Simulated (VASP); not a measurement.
# NaLaS2 (P4/mmm) in VASP: further runs

One crystal, NaLaS2, is run at these levels: r2SCAN; tasks: single point.

Everything below comes from runs of VASP 6.6.1. Logs are shortened: lines on timing, memory, paths and dates and some standing lists are left out, and cuts for length are marked.

## (1) The crystal as given

Symmetry: P4/mmm, No. 123, tetragonal system. Conventional cell: a = 4.202 Å, b = 4.202 Å, c = 5.656 Å, α = 90.00°, β = 90.00°, γ = 90.00°. Na (site symmetry 4/mmm) has 6 S at 2.83 to 2.97 Å as nearest neighbours. La (site symmetry 4/mmm) is surrounded by 6 S at 2.83 to 2.97 Å. S (site symmetry 4/mmm) is surrounded by 2 Na at 2.83 Å and 4 La at 2.97 Å. Around S (site symmetry 4/mmm) lie 2 La at 2.83 Å and 4 Na at 2.97 Å.

The cell comes from a database or a generator and needn't be the stable form of this composition.

## (2) Single point, r2SCAN

Input file POSCAR:

```
NaLaS2
1.0
    4.2019700000      0.0000000000      0.0000000000
    0.0000000000      4.2019700000      0.0000000000
    0.0000000000      0.0000000000      5.6556110000
Na La S
1 1 2
Direct
    0.0000000000      0.0000000000      0.0000000000
    0.5000000000      0.5000000000      0.5000000000
    0.0000000000      0.0000000000      0.5000000000
    0.5000000000      0.5000000000      0.0000000000
```

Input file INCAR.step1:

```
SYSTEM = NaLaS2
ALGO = Normal
EDIFF = 1E-4
ENCUT = 520
GGA = PE
ISMEAR = 0
LASPH = .True.
LCHARG = .False.
LREAL = .False.
LWAVE = .True.
NBANDS = 23
NELM = 60
PREC = Accurate
SIGMA = 0.01
```

Input file INCAR.step2:

```
SYSTEM = NaLaS2
ALGO = Normal
EDIFF = 1E-6
ENCUT = 520
ISIF = 2
ISMEAR = 0
ISTART = 1
LASPH = .True.
LCHARG = .True.
LELF = .True.
LMIXTAU = .True.
LREAL = .False.
LVHAR = .True.
LWAVE = .False.
METAGGA = R2SCAN
NBANDS = 23
NELM = 60
PREC = Accurate
SIGMA = 0.01
```

Input file KPOINTS:

```
k-points
0
Gamma
  2 2 2
  0 0 0
```

Potentials or basis: VASP PAW PBE potentials, release 64 (Na_pv, La, S).

Run with:

```sh
cat potpaw_PBE.64/Na_pv/POTCAR potpaw_PBE.64/La/POTCAR potpaw_PBE.64/S/POTCAR > POTCAR
cp INCAR.step1 INCAR
mpirun -np 1 vasp_std > vasp.out
cp INCAR.step2 INCAR
mpirun -np 1 vasp_std > vasp.out
```

OUTCAR:

```text
SYSTEM = NaLaS2
   EDIFF = 1E-6
   ENCUT = 520
   ISIF = 2
   ISMEAR = 0
   ISTART = 1
   LASPH = .True.
   LREAL = .False.
   METAGGA = R2SCAN
   NELM = 60
   PREC = Accurate

 ion  position               nearest neighbor table
   1  0.000  0.000  0.000-
   2  0.500  0.500  0.500-   4 2.83   4 2.83   3 2.97   3 2.97   3 2.97   3 2.97
   3  0.000  0.000  0.500-   2 2.97   2 2.97   2 2.97   2 2.97
   4  0.500  0.500  0.000-   2 2.83   2 2.83

  LATTYP: Found a simple tetragonal cell.
 ALAT       =     4.2019700000
 C/A-ratio  =     1.3459427364

  Lattice vectors:

 A1 = (   4.2019700000,   0.0000000000,   0.0000000000)
 A2 = (   0.0000000000,   4.2019700000,   0.0000000000)
 A3 = (   0.0000000000,   0.0000000000,   5.6556110000)

Analysis of symmetry for initial positions (statically):
=====================================================================
 Subroutine PRICEL returns:
 Original cell was already a primitive cell.

 Routine SETGRP: Setting up the symmetry group for a
 simple tetragonal supercell.

 Subroutine GETGRP returns: Found 16 space group operations
 (whereof 16 operations were pure point group operations)
 out of a pool of 16 trial point group operations.

The static configuration has the point symmetry D_4h.

Analysis of symmetry for dynamics (positions and initial velocities):
=====================================================================
 Subroutine PRICEL returns:
 Original cell was already a primitive cell.

 Routine SETGRP: Setting up the symmetry group for a
 simple tetragonal supercell.

 Subroutine GETGRP returns: Found 16 space group operations
 (whereof 16 operations were pure point group operations)
 out of a pool of 16 trial point group operations.

The dynamic configuration has the point symmetry D_4h.

 Subroutine INISYM returns: Found 16 space group operations
 (whereof 16 operations are pure point group operations),
 and found     1 'primitive' translations

----------------------------------------------------------------------------------------

                                     Primitive cell

  volume of cell :      99.8586

  direct lattice vectors                    reciprocal lattice vectors
[... 69 lines left out ...]
   LASPH  =      T    aspherical Exc in radial PAW
   ENCUT  =  520.0 eV  38.22 Ry    6.18 a.u.   7.81  7.81 10.52*2*pi/ulx,y,z
   NELM   =     60;   NELMIN=  2; NELMDL=  0     # of ELM steps
   EDIFF  = 0.1E-05   stopping-criterion for ELM
   LREAL  =      F    real-space projection
   EDIFFG = 0.1E-04   stopping-criterion for IOM
   NSW    =      0    number of steps for IOM
   IBRION =     -1    ionic relax: 0-MD 1-quasi-New 2-CG
   NFREE  =      0    steps in history (QN), initial steepest desc. (CG)
   ISIF   =      2    stress and relaxation
   ISYM   =      2    0-nonsym 1-usesym 2-fastsym
   POTIM  = 0.5000    time-step for ionic-motion
   TEBEG  =    0.0;   TEEND  =   0.0 temperature during run
   PSTRESS=    0.0 pullay stress
   NELECT =      30.0000    total number of electrons
   NUPDOWN=      -1.0000    fix difference up-down
   EMIN   =  10.00;   EMAX   =-10.00  energy-range for DOS
   EFERMI =   0.00;   METHOD = LEGACY
   ISMEAR =     0;   SIGMA  =   0.01  broadening in eV -4-tet -1-fermi 0-gaus
   EFERMI_NEDOS =   21; number of points for ismear=-14 and -15
   IALGO  =     38    algorithm
   IMIX   =      4    mixing-type and parameters
     AMIX     =   0.40;   BMIX     =  1.00
     AMIX_MAG =   1.60;   BMIX_MAG =  1.00
  volume/ion in A,a.u.               =      24.96       168.47
  Fermi-wavevector in a.u.,A,eV,Ry     =   1.096445  2.071980 16.356804  1.202191
  Thomas-Fermi vector in A             =   2.232787
   LORBIT       =      0    0 simple, 1 ext, 2 COOP (PROOUT), +10 PAW based schemes
   METAGGA = R2SCAN    functional components
   LHFCALC =     F    Hartree Fock is set to
   AEXX    =    0.0000 exact exchange contribution
   IVDW    =     0    specifies the selected vdW correction
   LEPSILON=     F    determine dielectric tensor
   LRPA    =     F    only Hartree local field effects (RPA)
 non-spin polarized calculation
 Gauss-broadening in eV      SIGMA  =   0.01
  energy-cutoff  :      520.00
  volume of cell :       99.86
 maximum number of plane-waves:      2704
 NGX is ok and might be reduce to    32
   NGX = 15   NGY = 15   NGZ = 21

 number of electron      30.0000000 magnetization

 Free energy of the ion-electron system (eV)
  ---------------------------------------------------
  ext. energy  EPLUGINS =         0.00000000
  ---------------------------------------------------
  free energy    TOTEN  =       -57.13363849 eV

  energy without entropy =      -57.13363849  energy(sigma->0) =      -57.13363849

 E-fermi :   3.6676     XC(G=0):  -9.4636

 val. band max:        3.6082330818   @ k =   0.5000   0.0000   0.0000
 cond. band min:       4.6442257545   @ k =   0.0000   0.0000   0.0000
 fundamental gap:      1.0359926728
 Fermi energy:         3.6675516995

 k-point     1 :       0.0000    0.0000    0.0000
  band No.  band energies     occupation
      1     -29.1978      2.00000
      2     -19.4101      2.00000
      3     -19.3768      2.00000
      4     -19.3768      2.00000
      5     -12.4814      2.00000
      6     -12.4577      2.00000
[... 145 lines left out ...]
     22       7.5112      0.00000
     23       7.8412      0.00000

------------------------ aborting loop because EDIFF is reached ----------------------------------------

  FORCE on cell =-STRESS in cart. coord.  units (eV):
  Direction    XX          YY          ZZ          XY          YZ          ZX
  --------------------------------------------------------------------------------------
  -------------------------------------------------------------------------------------
  Total        0.8991287      0.8991287      0.0477308      0.0000000     -0.0000000     -0.0000000
  in kB       14.4260361     14.4260361      0.7658147      0.0000000     -0.0000000     -0.0000000
  external PRESSURE =       9.8726290 kB  Pullay stress =       0.0000000 kB

 VOLUME and BASIS-vectors are now :
 -----------------------------------------------------------------------------
  energy-cutoff  :      520.00
  volume of cell :       99.86
      direct lattice vectors                 reciprocal lattice vectors
     4.201970000  0.000000000  0.000000000     0.237983612  0.000000000  0.000000000
     0.000000000  4.201970000  0.000000000     0.000000000  0.237983612  0.000000000
     0.000000000  0.000000000  5.655611000     0.000000000  0.000000000  0.176815555

 POSITION                                       TOTAL-FORCE (eV/Angst)
 -----------------------------------------------------------------------------------
      0.00000      0.00000      0.00000         0.000000      0.000000      0.000000
      2.10099      2.10099      2.82781         0.000000      0.000000      0.000000
      0.00000      0.00000      2.82781         0.000000      0.000000      0.000000
      2.10099      2.10099      0.00000         0.000000      0.000000      0.000000
 -----------------------------------------------------------------------------------
    total drift:                                0.000000     -0.000000     -0.000000

  FREE ENERGIE OF THE ION-ELECTRON SYSTEM (eV)
  ---------------------------------------------------
  free  energy   TOTEN  =       -57.1336384893 eV

  energy  without entropy=      -57.1336384893  energy(sigma->0) =      -57.13363849
```

OUTCAR.step1:

```text
SYSTEM = NaLaS2
   EDIFF = 1E-4
   ENCUT = 520
   GGA = PE
   ISMEAR = 0
[... 366 lines left out ...]
      0.00000      0.00000      0.00000         0.000000      0.000000      0.000000
      2.10099      2.10099      2.82781         0.000000      0.000000      0.000000
      0.00000      0.00000      2.82781         0.000000      0.000000      0.000000
      2.10099      2.10099      0.00000         0.000000      0.000000      0.000000
 -----------------------------------------------------------------------------------
    total drift:                                0.000000     -0.000000     -0.000000

  FREE ENERGIE OF THE ION-ELECTRON SYSTEM (eV)
  ---------------------------------------------------
  free  energy   TOTEN  =       -21.1060157038 eV

  energy  without entropy=      -21.1060157038  energy(sigma->0) =      -21.10601570
```

OSZICAR.step1:

```text
N       E                     dE             d eps       ncg     rms          rms(c)
DAV:   1     0.297180152654E+03    0.29718E+03   -0.12539E+04   276   0.163E+03
DAV:   2     0.280725278283E+02   -0.26911E+03   -0.24396E+03   347   0.314E+02
DAV:   3    -0.195125523235E+02   -0.47585E+02   -0.45392E+02   414   0.149E+02
DAV:   4    -0.218829768383E+02   -0.23704E+01   -0.23646E+01   439   0.302E+01
DAV:   5    -0.220287096381E+02   -0.14573E+00   -0.14557E+00   395   0.597E+00    0.580E+00
DAV:   6    -0.211246917691E+02    0.90402E+00   -0.31392E+00   426   0.845E+00    0.453E+00
DAV:   7    -0.210852671948E+02    0.39425E-01   -0.34907E-01   406   0.379E+00    0.291E+00
DAV:   8    -0.211058155108E+02   -0.20548E-01   -0.10241E-01   457   0.289E+00    0.367E-01
DAV:   9    -0.211052958541E+02    0.51966E-03   -0.95424E-03   406   0.877E-01    0.212E-01
DAV:  10    -0.211059227839E+02   -0.62693E-03   -0.27883E-03   417   0.470E-01    0.931E-02
DAV:  11    -0.211060157038E+02   -0.92920E-04   -0.58403E-04   386   0.230E-01
   1 F= -.21106016E+02 E0= -.21106016E+02  d E =-.254764E-80
```

It took 63 s on 1 thread of Intel Xeon Platinum 8259CL at 2.50GHz (Skylake/Cascade Lake), shared host; peak memory 0.21 GiB.

Results:

- Free energy: -57.1336 eV
- Pressure: 1.0 GPa
- Band gap on the k mesh: 1.04 eV, indirect (least direct gap 1.07 eV)

Levels at points of the mesh, in eV from the valence-band top:
```
           k point  band 12  band 13  band 14  band 15  band 16  band 17  band 18  band 19
(0.00, 0.00, 0.00)    -1.39    -0.12    -0.04    -0.04     1.04     3.55     3.65     3.75
(0.50, 0.00, 0.00)    -2.05    -1.52    -0.28     0.00     3.34     3.51     3.63     3.69
(0.50, 0.50, 0.00)    -1.49    -0.83    -0.83    -0.11     2.13     2.13     3.58     3.58
(0.00, 0.00, 0.50)    -1.36    -1.36    -0.43    -0.43     1.12     3.49     3.68     3.74
(0.50, 0.00, 0.50)    -2.67    -2.13    -0.34    -0.29     3.34     3.36     3.56     3.60
(0.50, 0.50, 0.50)    -1.66    -1.66    -1.65    -1.65     3.58     3.58     3.65     3.65
```

Caveat: the k mesh is coarse (spacing up to 0.75 Å⁻¹), so the values aren't converged; the PAW data sets were made with another functional, which shifts forces and pressure a little; spin-orbit coupling is left out, which moves the levels of the heavy elements. A k mesh can miss the band edges.

(Part 1 of 4 ends here.)
